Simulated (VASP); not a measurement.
# SnClF (P4/nmm) in VASP: a series of runs

SnClF is run at these levels: BLYP, PBEsol, LDA; tasks: single point.

Program: VASP 6.6.1. These are calculated values, not measurements. Logs are shortened: lines on timing, memory, paths and dates and some standing lists are left out, and cuts for length are marked.

**1. The cell of the first run**

Symmetry: P4/nmm, No. 129, tetragonal system. The conventional cell has a = 4.055 Å, b = 4.055 Å, c = 7.364 Å, α = 90.00°, β = 90.00°, γ = 90.00°. Within 3.3 Å of Sn (site symmetry 4mm) lie 4 F at 2.52 Å and 5 Cl at 3.06 to 3.29 Å. Within 4.0 Å of Cl (site symmetry 4mm) lie 5 Sn at 3.06 to 3.29 Å and 4 F at 3.28 Å and 4 Cl at 3.63 Å. Within 3.3 Å of F (site symmetry -4m2) lie 4 Sn at 2.52 Å and 4 F at 2.87 Å and 4 Cl at 3.28 Å.

**2. Single point, BLYP**

File INCAR:

```
PREC = Accurate
ENCUT = 520
EDIFF = 1E-6
ISMEAR = 0
SIGMA = 0.01
LREAL = F
LASPH = T
NELM = 80
ALGO = Normal
ISIF = 2
LWAVE = F
LCHARG = F
GGA = B5
ALDAX = 1.0
AGGAX = 1.0
AGGAC = 1.0
ALDAC = 0.0
NBANDS = 37
```

File KPOINTS:

```
Automatic mesh
0
Gamma
  5 5 3
```

File POSCAR:

```
SnClF
1.0
    4.0549780000      0.0000000000      0.0000000000
    0.0000000000      4.0549780000      0.0000000000
    0.0000000000      0.0000000000      7.3638700000
Sn Cl F
2 2 2
Direct
    0.0000000000      0.5000000000      0.7963900000
    0.5000000000      0.0000000000      0.2036100000
    0.5000000000      0.0000000000      0.6506330000
    0.0000000000      0.5000000000      0.3493670000
    0.5000000000      0.5000000000      0.0000000000
    0.0000000000      0.0000000000      0.0000000000
```

Potentials or basis: VASP PAW PBE potentials, release 64 (Sn_d, Cl, F).

Started as:

```sh
$ cat potpaw_PBE.64/Sn_d/POTCAR potpaw_PBE.64/Cl/POTCAR potpaw_PBE.64/F/POTCAR > POTCAR
$ mpirun -np 1 vasp_std > vasp.out
```

OUTCAR:

```text
PREC = Accurate
   ENCUT = 520
   EDIFF = 1E-6
   ISMEAR = 0
   LREAL = F
   LASPH = T
   NELM = 80
   ISIF = 2
   GGA = B5

 ion  position               nearest neighbor table
   1  0.000  0.500  0.796-   5 2.52   6 2.52   6 2.52   5 2.52   3 3.06   3 3.06   3 3.06   3 3.06

   2  0.500  0.000  0.204-   5 2.52   6 2.52   5 2.52   6 2.52   4 3.06   4 3.06   4 3.06   4 3.06

   3  0.500  0.000  0.651-   1 3.06   1 3.06   1 3.06   1 3.06
   4  0.000  0.500  0.349-   2 3.06   2 3.06   2 3.06   2 3.06
   5  0.500  0.500  0.000-   1 2.52   2 2.52   2 2.52   1 2.52
   6  0.000  0.000  0.000-   1 2.52   2 2.52   1 2.52   2 2.52

  LATTYP: Found a simple tetragonal cell.
 ALAT       =     4.0549780000
 C/A-ratio  =     1.8160073865

  Lattice vectors:

 A1 = (   4.0549780000,   0.0000000000,   0.0000000000)
 A2 = (   0.0000000000,   4.0549780000,   0.0000000000)
 A3 = (   0.0000000000,   0.0000000000,   7.3638700000)

Analysis of symmetry for initial positions (statically):
=====================================================================
 Subroutine PRICEL returns:
 Original cell was already a primitive cell.

 Routine SETGRP: Setting up the symmetry group for a
 simple tetragonal supercell.

 Subroutine GETGRP returns: Found 16 space group operations
 (whereof  8 operations were pure point group operations)
 out of a pool of 16 trial point group operations.

The static configuration has the point symmetry D_2d.
 The point group associated with its full space group is D_4h.

Analysis of symmetry for dynamics (positions and initial velocities):
=====================================================================
 Subroutine PRICEL returns:
 Original cell was already a primitive cell.

 Routine SETGRP: Setting up the symmetry group for a
 simple tetragonal supercell.

 Subroutine GETGRP returns: Found 16 space group operations
 (whereof  8 operations were pure point group operations)
 out of a pool of 16 trial point group operations.

The dynamic configuration has the point symmetry D_2d.
 The point group associated with its full space group is D_4h.

 Subroutine INISYM returns: Found 16 space group operations
 (whereof  8 operations are pure point group operations),
 and found     1 'primitive' translations

----------------------------------------------------------------------------------------

                                     Primitive cell

  volume of cell :     121.0830

  direct lattice vectors                    reciprocal lattice vectors
     4.054978000  0.000000000  0.000000000     0.246610462  0.000000000  0.000000000
     0.000000000  4.054978000  0.000000000     0.000000000  0.246610462  0.000000000
     0.000000000  0.000000000  7.363870000     0.000000000  0.000000000  0.135798160

  length of vectors
     4.054978000  4.054978000  7.363870000     0.246610462  0.246610462  0.135798160

  position of ions in fractional coordinates (direct lattice)
     0.000000000  0.500000000  0.796390000
     0.500000000  0.000000000  0.203610000
     0.500000000  0.000000000  0.650633000
     0.000000000  0.500000000  0.349367000
     0.500000000  0.500000000  0.000000000
     0.000000000  0.000000000  0.000000000

  ion indices of the primitive-cell ions
   primitive index   ion index
                 1           1
                 2           2
                 3           3
                 4           4
                 5           5
                 6           6

----------------------------------------------------------------------------------------

 KPOINTS: Automatic mesh

Automatic generation of k-mesh.
 Grid dimensions read from file:
 generate k-points for:    5    5    3

 Generating k-lattice:

  Cartesian coordinates                     Fractional coordinates (reciprocal lattice)
     0.049322092  0.000000000  0.000000000     0.200000000  0.000000000  0.000000000
     0.000000000  0.049322092  0.000000000     0.000000000  0.200000000  0.000000000
     0.000000000  0.000000000  0.045266053     0.000000000  0.000000000  0.333333333

  Length of vectors
     0.049322092  0.049322092  0.045266053

  Shift w.r.t. Gamma in fractional coordinates (k-lattice)
     0.000000000  0.000000000  0.000000000

 Subroutine IBZKPT returns following result:
 ===========================================

 Found     12 irreducible k-points:

 Following reciprocal coordinates:
            Coordinates               Weight
  0.000000  0.000000  0.000000      1.000000
  0.200000  0.000000  0.000000      4.000000
  0.400000  0.000000  0.000000      4.000000
  0.200000  0.200000  0.000000      4.000000
  0.400000  0.200000  0.000000      8.000000
  0.400000  0.400000  0.000000      4.000000
  0.000000  0.000000  0.333333      2.000000
  0.200000  0.000000  0.333333      8.000000
  0.400000  0.000000  0.333333      8.000000
  0.200000  0.200000  0.333333      8.000000
  0.400000  0.200000  0.333333     16.000000
  0.400000  0.400000  0.333333      8.000000
   k-points           NKPTS =     12   k-points in BZ     NKDIM =     12   number of bands    NBANDS=     37
   number of dos      NEDOS =    301   number of ions     NIONS =      6
   total plane-waves  NPLWV =  50400
   dimension x,y,z NGX =    30 NGY =   30 NGZ =   56
   dimension x,y,z NGXF=    60 NGYF=   60 NGZF=  112
   ions per type =               2   2   2
   NGX,Y,Z   is equivalent  to a cutoff of  12.30, 12.30, 12.64 a.u.
   NGXF,Y,Z  is equivalent  to a cutoff of  24.60, 24.60, 25.28 a.u.
 SYSTEM =  unknown system
   PREC   = accura    normal or accurate (medium, high low for compatibility)
   ISTART =      0    job   : 0-new  1-cont  2-samecut
   ICHARG =      2    charge: 1-file 2-atom 10-const
   ISPIN  =      1    spin polarized calculation?
   LNONCOLLINEAR =      F non collinear calculations
   LSORBIT =      F    spin-orbit coupling
   LASPH  =      T    aspherical Exc in radial PAW
   ENCUT  =  520.0 eV  38.22 Ry    6.18 a.u.   7.54  7.54 13.69*2*pi/ulx,y,z
   NELM   =     80;   NELMIN=  2; NELMDL= -5     # of ELM steps
   EDIFF  = 0.1E-05   stopping-criterion for ELM
   LREAL  =      F    real-space projection
   EDIFFG = 0.1E-04   stopping-criterion for IOM
   NSW    =      0    number of steps for IOM
   IBRION =     -1    ionic relax: 0-MD 1-quasi-New 2-CG
   NFREE  =      0    steps in history (QN), initial steepest desc. (CG)
   ISIF   =      2    stress and relaxation
   ISYM   =      2    0-nonsym 1-usesym 2-fastsym
   POTIM  = 0.5000    time-step for ionic-motion
   TEBEG  =    0.0;   TEEND  =   0.0 temperature during run
   PSTRESS=    0.0 pullay stress
   NELECT =      56.0000    total number of electrons
   NUPDOWN=      -1.0000    fix difference up-down
   EMIN   =  10.00;   EMAX   =-10.00  energy-range for DOS
   EFERMI =   0.00;   METHOD = LEGACY
   ISMEAR =     0;   SIGMA  =   0.01  broadening in eV -4-tet -1-fermi 0-gaus
   EFERMI_NEDOS =   21; number of points for ismear=-14 and -15
   IALGO  =     38    algorithm
   IMIX   =      4    mixing-type and parameters
     AMIX     =   0.40;   BMIX     =  1.00
     AMIX_MAG =   1.60;   BMIX_MAG =  1.00
  volume/ion in A,a.u.               =      20.18       136.18
  Fermi-wavevector in a.u.,A,eV,Ry     =   1.266027  2.392445 21.807766  1.602826
  Thomas-Fermi vector in A             =   2.399250
   LORBIT       =      0    0 simple, 1 ext, 2 COOP (PROOUT), +10 PAW based schemes
   GGA     = B5    functional components
   LHFCALC =     F    Hartree Fock is set to
   AEXX    =    0.0000 exact exchange contribution
   IVDW    =     0    specifies the selected vdW correction
   LEPSILON=     F    determine dielectric tensor
   LRPA    =     F    only Hartree local field effects (RPA)
 non-spin polarized calculation
 Gauss-broadening in eV      SIGMA  =   0.01
  energy-cutoff  :      520.00
  volume of cell :      121.08
 maximum number of plane-waves:      3315
 NGX is ok and might be reduce to    30
   NGX = 15   NGY = 15   NGZ = 27

 number of electron      55.9999998 magnetization

 Free energy of the ion-electron system (eV)
  ---------------------------------------------------
  ext. energy  EPLUGINS =         0.00000000
  ---------------------------------------------------
  free energy    TOTEN  =       -23.04332829 eV

  energy without entropy =      -23.04332829  energy(sigma->0) =      -23.04332829

 E-fermi :   3.8202     XC(G=0):  -9.1195

 val. band max:        3.6904828786   @ k =   0.4000   0.0000   0.3333
 cond. band min:       6.5712130784   @ k =   0.0000   0.0000   0.3333
 fundamental gap:      2.8807301998
 Fermi energy:         3.8201823563

 k-point     1 :       0.0000    0.0000    0.0000
  band No.  band energies     occupation
      1     -18.5889      2.00000
      2     -18.2130      2.00000
      3     -16.6437      2.00000
      4     -16.6420      2.00000
      5     -16.6354      2.00000
      6     -16.6349      2.00000
[... 29 lines left out ...]
     36      12.7478      0.00000
     37      13.4685      0.00000

 k-point     2 :       0.2000    0.0000    0.0000
  band No.  band energies     occupation
      1     -18.5555      2.00000
      2     -18.2524      2.00000
      3     -16.6408      2.00000
      4     -16.6398      2.00000
      5     -16.6336      2.00000
      6     -16.6335      2.00000
[... 29 lines left out ...]
     36      13.4101      0.00000
     37      13.5791      0.00000

 k-point     3 :       0.4000    0.0000    0.0000
  band No.  band energies     occupation
      1     -18.4666      2.00000
      2     -18.3517      2.00000
      3     -16.6409      2.00000
      4     -16.6395      2.00000
      5     -16.6311      2.00000
      6     -16.6285      2.00000
[... 29 lines left out ...]
     36      13.4923      0.00000
     37      13.7853      0.00000
[... 281 lines left out ...]
 k-point    11 :       0.4000    0.2000    0.3333
  band No.  band energies     occupation
      1     -18.4585      2.00000
      2     -18.3662      2.00000
      3     -16.6363      2.00000
      4     -16.6337      2.00000
      5     -16.6298      2.00000
      6     -16.6290      2.00000
[... 29 lines left out ...]
     36      13.3840      0.00000
     37      14.6341      0.00000

 k-point    12 :       0.4000    0.4000    0.3333
  band No.  band energies     occupation
      1     -18.4348      2.00000
      2     -18.4000      2.00000
      3     -16.6363      2.00000
      4     -16.6359      2.00000
      5     -16.6264      2.00000
      6     -16.6248      2.00000
[... 29 lines left out ...]
     36      13.4327      0.00000
     37      14.8783      0.00000

------------------------ aborting loop because EDIFF is reached ----------------------------------------

  FORCE on cell =-STRESS in cart. coord.  units (eV):
  Direction    XX          YY          ZZ          XY          YZ          ZX
  --------------------------------------------------------------------------------------
  -------------------------------------------------------------------------------------
  Total        2.0625501      2.0625501      2.0942668      0.0000000      0.0000000      0.0000000
  in kB       27.2917867     27.2917867     27.7114637      0.0000000      0.0000000      0.0000000
  external PRESSURE =      27.4316790 kB  Pullay stress =       0.0000000 kB

 VOLUME and BASIS-vectors are now :
 -----------------------------------------------------------------------------
  energy-cutoff  :      520.00
  volume of cell :      121.08
      direct lattice vectors                 reciprocal lattice vectors
     4.054978000  0.000000000  0.000000000     0.246610462  0.000000000  0.000000000
     0.000000000  4.054978000  0.000000000     0.000000000  0.246610462  0.000000000
     0.000000000  0.000000000  7.363870000     0.000000000  0.000000000  0.135798160

 POSITION                                       TOTAL-FORCE (eV/Angst)
 -----------------------------------------------------------------------------------
      0.00000      2.02749      5.86451         0.000000      0.000000      0.015159
      2.02749      0.00000      1.49936        -0.000000      0.000000     -0.015159
      2.02749      0.00000      4.79118         0.000000      0.000000     -0.026598
      0.00000      2.02749      2.57269         0.000000      0.000000      0.026598
      2.02749      2.02749      0.00000         0.000000      0.000000      0.000000
      0.00000      0.00000      0.00000         0.000000     -0.000000      0.000000
 -----------------------------------------------------------------------------------
    total drift:                                0.000000      0.000000      0.000000

  FREE ENERGIE OF THE ION-ELECTRON SYSTEM (eV)
  ---------------------------------------------------
  free  energy   TOTEN  =       -23.0433282940 eV

  energy  without entropy=      -23.0433282940  energy(sigma->0) =      -23.04332829
```

Wall time 66 s (1 thread of Intel Xeon Platinum 8259CL at 2.50GHz (Skylake/Cascade Lake), shared host); peak memory 0.22 GiB.

What came out:

| Property | Result |
| --- | --- |
| Free energy | -23.0433 eV |
| Pressure | 2.7 GPa |
| Largest force | 0.027 eV/Å |
| Band gap on the k mesh | 2.88 eV, indirect (least direct gap 3.17 eV) |

Forces in eV/Å, atoms in the order of the input:
```
Sn   0.000  0.000  0.015
Sn   0.000  0.000 -0.015
Cl   0.000  0.000 -0.027
Cl   0.000  0.000  0.027
F    0.000  0.000  0.000
F    0.000  0.000  0.000
```

Caveat: the PAW data sets were made with another functional, which shifts forces and pressure a little; spin-orbit coupling is left out, which moves the levels of the heavy elements. BLYP gaps usually lie below the measured ones, often by a third to a half.

(Continued in part 2 of 2.)
